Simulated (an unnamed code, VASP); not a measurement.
# InP in two plane-wave programs

Wanted: the spread between two codes on one cell, functional and k mesh.

Calculated with the unnamed code; plane waves, with VASP 6.6.1 beside it; single point at PBEsol.

### 1. The structure

It takes space group F-43m (No. 216, cubic). Conventional cell: a = 5.869 Å, b = 5.869 Å, c = 5.869 Å, α = 90.00°, β = 90.00°, γ = 90.00°. In has 4 P at 2.54 Å nearest. Nearest to P lie 4 In at 2.54 Å. Farther neighbours are not listed.

### 2. VASP: single point, PBEsol

A single point gives forces, pressure and levels at one fixed geometry, so differences don't come from the geometry; what else differs is listed under the comparison.

Lines of VASP's logs that name or quote its potential files are left out.

Input file INCAR:

```
SYSTEM = InP
PREC = Accurate
ENCUT = 400
EDIFF = 1E-05
NELM = 100
ISMEAR = 0
SIGMA = 0.05
LREAL = .FALSE.
ALGO = Normal
GGA = PS
NBANDS = 15
LORBIT = 11
LWAVE = .FALSE.
LCHARG = .FALSE.
KPAR = 2
```

Input file POSCAR:

```
InP
1.0
    0.0000000000      2.9343500000      2.9343500000
    2.9343500000      0.0000000000      2.9343500000
    2.9343500000      2.9343500000      0.0000000000
In P
1 1
Direct
    0.0000000000      0.0000000000      0.0000000000
    0.7500000000      0.7500000000      0.7500000000
```

Input file KPOINTS:

```
Automatic mesh
0
Gamma
6 6 6
0 0 0
```

The projector-augmented-wave data sets are In_d and P (PBE family, release 64).

On the command line:

```
> mpirun -np 2 vasp_std
```

Numbers of over 12 decimals in the logs are rounded to 6 here.

What it wrote:

```text
[banner, memory and clock lines left out]
running    2 mpi-ranks, on    1 nodes
 distrk:  each k-point on    1 cores,    2 groups
 distr:  one band on    1 cores,    1 groups

 POSCAR found type information on POSCAR InP
 POSCAR found :  2 types and       2 ions
|                                                                             |
|               ----> ADVICE to this user running VASP <----                  |
|                                                                             |
|     You enforced a specific xc type in the INCAR file but a different       |
|     [... a line on the potential file left out ...]
|     I HOPE YOU KNOW WHAT YOU ARE DOING!                                     |
|                                                                             |

 LDA part: xc-table for (Slater+PW92), standard interpolation
 POSCAR, INCAR and KPOINTS ok, starting setup
 FFT: planning ... GRIDC
 FFT: planning ... GRID_SOFT
 FFT: planning ... GRID
 WAVECAR not read
 entering main loop
       N       E                     dE             d eps       ncg     rms          rms(c)
DAV:   1     0.100163221690E+03    0.10016E+03   -0.72283E+03   487   0.109E+03
DAV:   2    -0.285740301417E+01   -0.10302E+03   -0.98743E+02   529   0.269E+02
DAV:   3    -0.936941718369E+01   -0.65120E+01   -0.64777E+01   599   0.726E+01
DAV:   4    -0.954373561773E+01   -0.17432E+00   -0.17420E+00   623   0.131E+01
DAV:   5    -0.955148170444E+01   -0.77461E-02   -0.77458E-02   702   0.225E+00    0.544E+00
DAV:   6    -0.917884176466E+01    0.37264E+00   -0.59908E-01   771   0.142E+01    0.320E+00
DAV:   7    -0.914419896538E+01    0.34643E-01   -0.14930E-01   682   0.358E+00    0.112E+00
DAV:   8    -0.914152935381E+01    0.26696E-02   -0.14893E-02   650   0.152E+00    0.326E-01
DAV:   9    -0.914174193778E+01   -0.21258E-03   -0.12487E-03   628   0.443E-01    0.154E-01
DAV:  10    -0.914179679455E+01   -0.54857E-04   -0.16261E-04   754   0.135E-01    0.104E-01
DAV:  11    -0.914182506504E+01   -0.28270E-04   -0.39481E-05   578   0.711E-02    0.307E-02
DAV:  12    -0.914182431714E+01    0.74789E-06   -0.56182E-06   394   0.347E-02
   1 F= -.91418243E+01 E0= -.91418243E+01  d E =-.257821E-12
```

From OUTCAR (step 2):

```text
ion  position               nearest neighbor table
   1  0.000  0.000  0.000-   2 2.54   2 2.54   2 2.54   2 2.54
   2  0.750  0.750  0.750-   1 2.54   1 2.54   1 2.54   1 2.54

  LATTYP: Found a face centered cubic cell.
 ALAT       =     5.8687000000

 Subroutine GETGRP returns: Found 24 space group operations
 (whereof 24 operations were pure point group operations)

The static configuration has the point symmetry T_d .

 Found     16 irreducible k-points:

   k-points           NKPTS =     16   k-points in BZ     NKDIM =     16   number of bands    NBANDS=     15

   dimension x,y,z NGX =    28 NGY =   28 NGZ =   28
   dimension x,y,z NGXF=    56 NGYF=   56 NGZF=   56

   ENCUT  =  400.0 eV  29.40 Ry    5.42 a.u.   6.77  6.77  6.77*2*pi/ulx,y,z

   NELECT =      18.0000    total number of electrons

 k-points in reciprocal lattice and weights: Automatic mesh
   0.00000000  0.00000000  0.00000000       0.005
   0.16666667  0.00000000  0.00000000       0.037
   0.33333333  0.00000000  0.00000000       0.037
   0.50000000  0.00000000  0.00000000       0.019
   0.16666667  0.16666667  0.00000000       0.028
   0.33333333  0.16666667  0.00000000       0.111
   0.50000000  0.16666667  0.00000000       0.111
  -0.33333333  0.16666667  0.00000000       0.111
  -0.16666667  0.16666667  0.00000000       0.056
[...]
-0.33333333  0.33333333  0.16666667       0.111
  -0.33333333  0.50000000  0.16666667       0.056

 average (electrostatic) potential at core
       1 -95.5319       2 -82.7779

 E-fermi :   5.2859

 k-point     1 :       0.0000    0.0000    0.0000
  band No.  band energies     occupation
    ...
      5      -8.9414      2.00000
      6      -6.4665      2.00000
      7       5.0560      2.00000
      8       5.0560      2.00000
      9       5.0560      2.00000
     10       5.6465      0.00000
     11       9.0665      0.00000
     12       9.0665      0.00000
     13       9.0665      0.00000
     14      13.3883      0.00000
    ...

 k-point     2 :       0.1667    0.0000    0.0000
  band No.  band energies     occupation
    ...
      5      -8.9409      2.00000
      6      -6.1521      2.00000
      7       2.8353      2.00000
      8       4.7473      2.00000
      9       4.7473      2.00000
     10       6.7596      0.00000
     11       9.4536      0.00000
     12       9.5094      0.00000
     13       9.5094      0.00000
     14      13.6056      0.00000
    ...

 k-point     3 :       0.3333    0.0000    0.0000
  band No.  band energies     occupation
    ...
      5      -8.9345      2.00000
      6      -5.3386      2.00000
      7       0.4469      2.00000
      8       4.2714      2.00000
      9       4.2714      2.00000
     10       6.6007      0.00000
     11       9.8478      0.00000
     12       9.8478      0.00000
     13      11.2051      0.00000
     14      13.7420      0.00000
    ...

  Total        0.0975822      0.0975822      0.0975822      0.0000000      0.0000000      0.0000000
  in kB        3.0939642      3.0939642      3.0939642      0.0000000      0.0000000      0.0000000
  external PRESSURE =       3.0939642 kB  Pullay stress =       0.0000000 kB

  energy-cutoff  :      400.00
  volume of cell :       50.53
      direct lattice vectors                 reciprocal lattice vectors
     0.000000000  2.934350000  2.934350000    -0.170395488  0.170395488  0.170395488
     2.934350000  0.000000000  2.934350000     0.170395488 -0.170395488  0.170395488
     2.934350000  2.934350000  0.000000000     0.170395488  0.170395488 -0.170395488

 POSITION                                       TOTAL-FORCE (eV/Angst)
 -----------------------------------------------------------------------------------
      0.00000      0.00000      0.00000         0.000000      0.000000      0.000000
      4.40152      4.40152      4.40152        -0.000000     -0.000000     -0.000000
 -----------------------------------------------------------------------------------
    total drift:                               -0.000000     -0.000000      0.000000

  FREE ENERGIE OF THE ION-ELECTRON SYSTEM (eV)
  ---------------------------------------------------
  free  energy   TOTEN  =        -9.1418243171 eV

  energy  without entropy=       -9.1418243171  energy(sigma->0) =       -9.14182432

 total charge
# of ion       s       p       d       tot
------------------------------------------
    1        0.828   0.772   9.900  11.500
    2        1.026   1.479   0.000   2.505
--------------------------------------------------
tot          1.854   2.251   9.900  14.005

[... 3 further parts left out ...]
```

The run ends at a pressure of 0.31 GPa.

### 3. The unnamed code: single point, PBEsol

The unnamed code runs on its default PAW (the set named soft_2) files.

The same cell, functional, mesh and smearing now go to the unnamed code, which takes its cutoff from its data sets.

Input file input.yaml:

```yaml
crystal:
  lattice:
    - [0.0, 2.93435, 2.93435]
    - [2.93435, 0.0, 2.93435]
    - [2.93435, 2.93435, 0.0]
  atoms:
    - { symbol: In, position: [0.0, 0.0, 0.0] }
    - { symbol: P, position: [0.75, 0.75, 0.75] }
hamiltonian:
  xc: pbesol
  pseudopotentials: { kind: paw }
kpoints:
  mp_grid: { grid: [6, 6, 6] }
scf:
  occupations: { method: gaussian, width: 0.05 }
  n_extra_bands: 4
output:
  forces: true
  stress: true
  eigenvalues: true
```

On the command line:

```
> dft run input.yaml --threads 2 --pin off --max-ram 4608MiB --backend cpu --events-out ev --progress --plain --runs-dir out
```

What it wrote:

```text
scf.n_extra_bands = 4 over 9 filled bands (N_el = 18.0): the run solves 13 bands
Engine: dft, aarch64-unknown-linux-gnu
Pseudopotentials: kind: paw
Pseudopotential: In, paw, valence charge 13, recommended cutoff 420 eV (normal), In.paw
Pseudopotential: P, paw, valence charge 5, recommended cutoff 420 eV (normal), P.paw
Functional definition: PBEsol
  exchange = pbesol_x
  correlation = pbesol_c
Crystal: 2 atoms, lattice volume = 50.532 Å³
Basis set: ecut = 420 eV, 965 PW (Γ), exchange–correlation on 60×60×60 points (8 copies of the dense FFT grid, shifted against one another)
Bands: 13, of which v1, the nominal top of the filled ones, is band 9 counted from 1 (8 counted from 0)
Symmetry: 24 space group operations
Space group: F-43m (ITA 216), of the structure as read, at distance tolerance 3.7e-5 Å
k-points: 16 of 216 (time reversal used)
Non-local potential: In, projectors of the file, l = 0: 2, l = 1: 2, l = 2: 2, l = 3: 2
Non-local potential: P, projectors of the file, l = 0: 2, l = 1: 2, l = 2: 2
PAW form: soft (Blöchl's): semilocal exchange-correlation on the pseudo side does not see the compensation charge
PAW frozen core: In, regenerated for the run's functional, and the local potential with it (the file was generated under x = pbe(κ = 0.804, μ = 0.219515), c = pbe(β = 0.066725))
PAW frozen core: P, regenerated for the run's functional, and the local potential with it (the file was generated under x = pbe(κ = 0.804, μ = 0.219515), c = pbe(β = 0.066725))
PAW one-centre angular grid: In, 590 points (default); XC on 64 Gauss nodes
PAW one-centre angular grid: P, 110 points (default); XC on 64 Gauss nodes
Initial density: superposition of atomic densities (neutral atoms: chi_scale 0, normalization atom), corrected by the library's trained network
Initial wavefunctions: pseudopotential atomic-orbital guess
Functional: x = pbesol(κ = 0.804, μ = 0.123457), c = pbesol(β = 0.046)
SCF iter   1: F=—  HF=-6265.861942 eV  |F-HF|=—  |Δ(HF+E_count)|=         —  Δρ=5.13e-3  dr2=2.35e-2  ethr=1.77e-3  ⟨swp⟩=6.6  Hψ=1403  notcnv=0
preconditioner: auto → none  [insulator: Δε(μ)=0.552 eV  Ē_g=14.615 eV  σ=0.050 eV  W_gap=1.00  n_scr=14 (ndim 8)  ℏωp=22.2 eV  f_vac=0.021  D(μ)=0.00/eV (n_scr^D=0)  ε∞_Penn≈3.3]
SCF iter   2: F=—  HF=-6265.853382 eV  |F-HF|=—  |Δ(HF+E_count)|=   8.56e-3  Δρ=1.69e-3  dr2=1.32e-3  ethr=1.30e-4  ⟨swp⟩=2.6  Hψ=451  notcnv=0
SCF iter   3: F=—  HF=-6265.853047 eV  |F-HF|=—  |Δ(HF+E_count)|=   3.35e-4  Δρ=4.73e-4  dr2=1.35e-4  ethr=7.34e-6  ⟨swp⟩=2.0  Hψ=378  notcnv=0
SCF iter   4: F=—  HF=-6265.853062 eV  |F-HF|=—  |Δ(HF+E_count)|=   1.46e-5  Δρ=2.11e-4  dr2=2.04e-5  ethr=7.48e-7  ⟨swp⟩=2.1  Hψ=251  notcnv=0
SCF iter   5: F=—  HF=-6265.853070 eV  |F-HF|=—  |Δ(HF+E_count)|=   7.99e-6  Δρ=3.11e-5  dr2=6.93e-7  ethr=1.13e-7  ⟨swp⟩=2.2  Hψ=268  notcnv=0
SCF iter   6: F=-6265.853070 eV  HF=-6265.853070 eV  |F-HF|=1.56e-9  |Δ(HF+E_count)|=   1.42e-7  Δρ=3.07e-6  dr2=3.34e-9  ethr=5.56e-10  ⟨swp⟩=7.8  Hψ=1128  notcnv=0
SCF 1 converged in 6 iterations: F = -6265.853070 eV  dr2 = 3.34e-9
  greatest PAW one-centre occupation: 0.981 electrons in one spin orbital (limit 2), on the In atom at site 0 (counted from 0), in its partial waves of l = 2
SCF converged after 6 iterations
Free energy (F): -6265.853070 eV
Harris-Foulkes:  -6265.853070 eV  (|F-HF|=1.56e-9)
Internal energy: -6265.853070 eV  (E = F + TS)
E sigma→0 (E₀):  -6265.853070 eV
Fermi energy:    7.149199 eV
--- Per-component energies (eV) ---
  E_band       = -54.591480
  E_kinetic    = 313.582283
  E_local      = -1401.480024  (includes V_loc(G=0)·N_el)
  E_nonlocal   = 402.793457
  E_hartree    = 551.267684
  E_xc         = -274.111160
  E_vxc        = -160.168207  (∫ρ·V_xc dr)
  E_paw        = -4639.080676  (= ΣΔE_a)
  E_vpaw       = -311.853505  (= ΣTr[D̂ρ^β])
  E_aug_tail   = 0.000029  (compensation charges beyond the density's cutoff)
  E_ewald      = -1219.106662
  E_core_change = 0.281999  (= ΣΔE_core)
  E_smearing   = -0.000000  (= −TS)
  E_closure    = -0.000000  (closes the sum)
  Σ components = -6265.853070   (vs F -6265.853070, Δ=0.00e0)
--- Forces (eV/Å), atoms counted from 1 ---
  atom   1  In    -0.00000000     0.00000000     0.00000000
  atom   2  P      0.00000000    -0.00000000    -0.00000000
  max |Σ_I F_I| component: 1.30e-16 eV/Å
--- Stress (GPa, compression-positive) ---
        0.326586       0.000000      -0.000000
        0.000000       0.326586       0.000000
       -0.000000       0.000000       0.326586
  P = ⅓ Tr σ = 0.3266 GPa (3.266 kbar)
--- Band table (eV; the first three rows and the last of 16) ---
  k-point 0: bands = [... 5 lower, -4.6687, 6.8506, 6.8506, 6.8506, 7.4432, 10.8571, 10.8571, 10.8571]
  k-point 1: bands = [... 5 lower, -4.3547, 4.6316, 6.5423, 6.5423, 8.5561, 11.2450, 11.2990, 11.2990]
  k-point 2: bands = [... 5 lower, -3.5422, 2.2447, 6.0669, 6.0669, 8.3978, 11.6366, 11.6366, 12.9976]
  k-point 15: bands = [... 5 lower, -2.2128, 1.1617, 4.0136, 4.0337, 10.0225, 10.3923, 13.5395, 13.8084]
```

Elapsed: 0.75 s, on 2 threads of Arm Neoverse V2, shared host; peak memory 0.28 GiB; 1.3 s of CPU time.

Reading the cycles: dr2 is the Hartree energy of the density residual (eV), the measure of convergence; HF is the Harris–Foulkes estimate of the energy, which meets the free energy F at convergence.

The run ends at a pressure of 0.33 GPa.

### 4. Comparison

Known differences besides the potentials themselves: the cutoff is 420 eV in the unnamed code and 400 eV in VASP; the unnamed code makes its cores anew for this functional, VASP keeps those of its PBE data sets; VASP leaves aspherical gradient terms in its spheres out (LASPH is not set), the unnamed code keeps them. Total energies have different zeros and are not compared.

Both answers:

```csv
quantity,unnamed code,VASP,difference
pressure (GPa),0.33,0.31,+0.02
gap on the k mesh (eV),0.593,0.591,+0.002
```

A gap on the mesh is an upper bound, since the band edges may lie between its points. The unnamed code's pressure holds a Pulay correction of 0.04 GPa; VASP's holds none.

### 5. Summary of results

| Quantity | Value |
| --- | --- |
| difference in gap on the k mesh (single point, PBEsol) | 0.0021 eV |

**Reading.** The difference in gap on the k mesh is 0.0021 eV (single point, PBEsol), within the 0.08 eV picked in this series as the mark of a large difference. How closely two codes agree says nothing of how well the functional describes the real material.

[Lines on the potential files, build, host, timing and source positions are cut from VASP's logs without a mark.]

[Logs are printed without paths, hosts, clocks, repeated set-up lines and the standing remarks that a program may print on its own settings, such as how far it seeks lower states.]

[Hosts, paths, dates, database ids (printed as entryN), source tags and the programs' standing remarks are cut or masked in the printed files.]
